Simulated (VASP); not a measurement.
# Si (Fd-3m) in VASP: a series of runs, part 2 of 2

VASP 6.6.1. Earlier steps stand in the parts before.

## (4) Phonons, r2SCAN

This run uses another cell than the first one, of 20.17 Å³/atom, 1.039 times its volume.

The input, INCAR:

```
ALGO = Normal ; EDIFF = 1E-8
ENCUT = 520 ; IBRION = 6
ISIF = 2 ; ISMEAR = 0
LASPH = True ; LCHARG = False
LMIXTAU = True ; LREAL = False
LWAVE = False ; METAGGA = R2SCAN
NBANDS = 11 ; NELM = 80
NFREE = 2 ; NSW = 1
POTIM = 0.015 ; PREC = Accurate
SIGMA = 0.01
```

The input, KPOINTS:

```
k-points
0
Gamma
  8 8 8
```

The input, POSCAR:

```
Si
1.0
    2.7220733657      2.7220733657      0.0000000000
   -2.7220733657      2.7220733657      0.0000000000
    0.0000000000      2.7220733657      2.7220733657
Si
2
Direct
    0.2500000000      0.7500000000      0.5000000000
    0.0000000000      0.0000000000      0.0000000000
```

Potentials or basis: VASP PAW PBE potentials, release 64 (Si).

Run with:

```bash
cat potpaw_PBE.64/Si/POTCAR > POTCAR
mpirun -np 1 vasp_std > vasp.out
```

OUTCAR:

```text
EDIFF = 1E-8
   ENCUT = 520
   IBRION = 6
   ISIF = 2
   ISMEAR = 0
   LASPH = True
   LREAL = False
   METAGGA = R2SCAN
   NELM = 80
   NFREE = 2
   NSW = 1
   POTIM = 0.015
   PREC = Accurate

 ion  position               nearest neighbor table
   1  0.250  0.750  0.500-   2 2.36   2 2.36   2 2.36   2 2.36
   2  0.000  0.000  0.000-   1 2.36   1 2.36   1 2.36   1 2.36

  LATTYP: Found a face centered cubic cell.
 ALAT       =     5.4441467314

  Lattice vectors:

 A1 = (   0.0000000000,   2.7220733657,   2.7220733657)
 A2 = (   2.7220733657,   0.0000000000,   2.7220733657)
 A3 = (   2.7220733657,   2.7220733657,   0.0000000000)

Analysis of symmetry for initial positions (statically):
=====================================================================
 Subroutine PRICEL returns:
 Original cell was already a primitive cell.

 Routine SETGRP: Setting up the symmetry group for a
 face centered cubic supercell.

 Subroutine GETGRP returns: Found 48 space group operations
 (whereof 24 operations were pure point group operations)
 out of a pool of 48 trial point group operations.

The static configuration has the point symmetry T_d .
 The point group associated with its full space group is O_h .

Analysis of symmetry for dynamics (positions and initial velocities):
=====================================================================
 Subroutine PRICEL returns:
 Original cell was already a primitive cell.

 Routine SETGRP: Setting up the symmetry group for a
 face centered cubic supercell.

 Subroutine GETGRP returns: Found 48 space group operations
 (whereof 24 operations were pure point group operations)
 out of a pool of 48 trial point group operations.

[... 251 lines left out ...]
     10      13.7873      0.00000
     11      14.3311      0.00000
[... 309 lines left out ...]
 k-point    24 :       0.5000    0.2500    0.1250
  band No.  band energies     occupation
      1      -3.8306      2.00000
      2      -1.3429      2.00000
      3       2.0993      2.00000
      4       3.3841      2.00000
      5       9.0173      0.00000
      6       9.0650      0.00000
      7      11.9878      0.00000
      8      13.2834      0.00000
      9      13.5779      0.00000
     10      16.8851      0.00000
     11      18.0949      0.00000

 [... further k-points ...]
[... 5 lines left out ...]
  --------------------------------------------------------------------------------------
  -------------------------------------------------------------------------------------
  Total       -0.0573226     -0.0536288     -0.0536288      0.0000000      0.1406032      0.0000000
  in kB       -2.2767052     -2.1299977     -2.1299977      0.0000000      5.5843969      0.0000000
  external PRESSURE =      -2.1789002 kB  Pullay stress =       0.0000000 kB
[... 17 lines left out ...]
  FREE ENERGIE OF THE ION-ELECTRON SYSTEM (eV)
  ---------------------------------------------------
  free  energy   TOTEN  =       -17.5455869075 eV

  energy  without entropy=      -17.5455869075  energy(sigma->0) =      -17.54558691

 INTERNAL STRAIN TENSORS FROM DISPLACED ATOMS
 ============================================

 INTERNAL STRAIN TENSOR FOR ION    1 for displacements in x,y,z  (eV/Angst):
          X           Y           Z          XY          YZ          ZX
  --------------------------------------------------------------------------------
  x     0.00000     0.00000     0.00000     0.00000    -9.37308     0.00000
  y     0.00000     0.00000     0.00000     0.00000     0.00000    -9.37308
  z     0.00000     0.00000     0.00000    -9.37308     0.00000     0.00000

 INTERNAL STRAIN TENSOR FOR ION    2 for displacements in x,y,z  (eV/Angst):
          X           Y           Z          XY          YZ          ZX
  --------------------------------------------------------------------------------
  x     0.00000    -0.00000    -0.00000     0.00000     9.37308     0.00000
  y    -0.00000     0.00000    -0.00000     0.00000     0.00000     9.37308
  z    -0.00000    -0.00000     0.00000     9.37308     0.00000     0.00000

 Eigenvectors and eigenvalues of the dynamical matrix
 ----------------------------------------------------

   1 f  =   15.517990 THz    97.502407 2PiTHz  517.624431 cm-1    64.177221 meV
             X         Y         Z           dx          dy          dz
     -1.361037  4.083110  1.361037     0.707107    0.000000    0.000000
      0.000000  0.000000  0.000000    -0.707107    0.000000    0.000000
[... 11 lines left out ...]
   4 f  =    0.000000 THz     0.000000 2PiTHz    0.000000 cm-1     0.000000 meV
             X         Y         Z           dx          dy          dz
     -1.361037  4.083110  1.361037     0.707107    0.000000    0.000000
      0.000000  0.000000  0.000000     0.707107    0.000000    0.000000

   5 f/i=    0.000000 THz     0.000001 2PiTHz    0.000003 cm-1     0.000000 meV
             X         Y         Z           dx          dy          dz
     -1.361037  4.083110  1.361037     0.000000   -0.653779    0.269393
      0.000000  0.000000  0.000000     0.000000   -0.653779    0.269393

   6 f/i=    0.000000 THz     0.000001 2PiTHz    0.000007 cm-1     0.000001 meV
             X         Y         Z           dx          dy          dz
     -1.361037  4.083110  1.361037     0.000000    0.269393    0.653779
      0.000000  0.000000  0.000000     0.000000    0.269393    0.653779

 ELASTIC MODULI CONTR FROM IONIC RELAXATION (kBar)
 Direction    XX          YY          ZZ          XY          YZ          ZX
 --------------------------------------------------------------------------------
 XX          -0.0000     -0.0000     -0.0000      0.0000      0.0000      0.0000
 YY          -0.0000     -0.0000     -0.0000      0.0000      0.0000      0.0000
 ZZ          -0.0000     -0.0000     -0.0000      0.0000      0.0000      0.0000
 XY           0.0000      0.0000      0.0000   -252.1923      0.0000      0.0000
 YZ           0.0000      0.0000      0.0000      0.0000   -252.1923      0.0000
 ZX           0.0000      0.0000      0.0000      0.0000      0.0000   -252.1923
 --------------------------------------------------------------------------------
```

OSZICAR:

```text
N       E                     dE             d eps       ncg     rms          rms(c)
DAV:   1    -0.104601578193E+01   -0.10460E+01   -0.33000E+03   638   0.582E+02
DAV:   2    -0.181878988786E+02   -0.17142E+02   -0.16528E+02   815   0.884E+01
DAV:   3    -0.187107169261E+02   -0.52282E+00   -0.52097E+00   825   0.127E+01
[... 38 lines left out ...]
DAV:   7    -0.175455868986E+02   -0.10170E-05   -0.25020E-06  2375   0.112E-02    0.413E-04
DAV:   8    -0.175455868900E+02    0.86479E-08   -0.24864E-07  2400   0.386E-03    0.143E-04
DAV:   9    -0.175455869189E+02   -0.28940E-07   -0.39887E-08  2281   0.202E-03    0.438E-05
DAV:  10    -0.175455869062E+02    0.12750E-07   -0.94771E-09  2204   0.988E-04    0.269E-05
DAV:  11    -0.175455869075E+02   -0.13897E-08   -0.62680E-10  1222   0.185E-04
   3 F= -.17545587E+02 E0= -.17545587E+02  d E =-.220823E-32
```

It took 6.8 min on 1 thread of Intel Xeon Platinum 8259CL at 2.50GHz (Skylake/Cascade Lake), shared host; peak memory 0.2 GiB.

What came out:

```yaml
Highest_phonon_frequency_at_Γ: 518 cm⁻¹
```

Phonon frequencies in cm⁻¹ (negative: imaginary):
```tsv
q point	frequencies
(0.000, 0.000, 0.000)	0 0 0 518 518 518
```

Caveat: the PAW data sets were made with another functional, which shifts forces and pressure a little.
